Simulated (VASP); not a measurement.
A run of VASP 6.6.1:

The input INCAR:

```
ALGO = Fast
EDIFF = 1E-7
ENCUT = 520
GGA = PE
ISIF = 2
ISMEAR = -1
LASPH = True
LCHARG = False
LREAL = Auto
LWAVE = False
NBANDS = 96
NELM = 80
PREC = Accurate
SIGMA = 0.05
```

Contents of KPOINTS:

```
k-points
0
Gamma
  2 2 1
```

Contents of POSCAR:

```
Ca2Zr2Tl2F13
1.0
    3.5738420000     -5.7811130000      0.0000000000
    3.5738420000      5.7811130000      0.0000000000
    0.0000000000      0.0000000000      8.8240210000
Ca Zr Tl F
2 2 2 13
Direct
    0.3095237960      0.6539211465      0.8150932551
    0.6303251419      0.2349341505      0.2417945288
    0.7145786859      0.3555301774      0.7491709279
    0.3528256566      0.7142612487      0.2722341663
   -0.0168404305     -0.0300558788      0.5240241382
   -0.0207421527      0.0108088652     -0.0439595509
    0.9666761526      0.7181772909      0.8052451371
    0.4826668779      0.1459843048      0.6151503946
    0.6898129037      0.9331743464      0.2301785093
    0.8627070349      0.4734740274      0.5280359147
    0.3234973869      0.6867319405      0.5200463598
    0.3034213746      0.5612782959      0.0727672792
    0.5908589302      0.3859329929      0.9551201204
    0.4983930562      0.5029942463      0.7391414866
    0.4334403437      0.4612550569      0.3230726672
   -0.0025679286      0.2888984379      0.8015166782
    1.0132558917      0.5487605601      0.2145733787
    0.6314632396      1.0688357663      0.8135633403
    0.3494420448     -0.0173904320      0.1232771318
```

Potentials or basis: VASP PAW PBE potentials, release 64 (Ca_sv, Zr_sv, Tl_d, F).

Run with:

```bash
$ cat potpaw_PBE.64/Ca_sv/POTCAR potpaw_PBE.64/Zr_sv/POTCAR potpaw_PBE.64/Tl_d/POTCAR potpaw_PBE.64/F/POTCAR > POTCAR
$ mpirun -np 1 vasp_std > vasp.out
```

Hardware: 1 thread of AMD EPYC 9R45 (Zen 5), with other jobs on the host.

Estimate the wall time of this run.

Run time: 11 min on 1 thread of AMD EPYC 9R45 (Zen 5), with other jobs on the host, peak memory 0.49 GiB. Counts: scf iterations 53, k points 4.
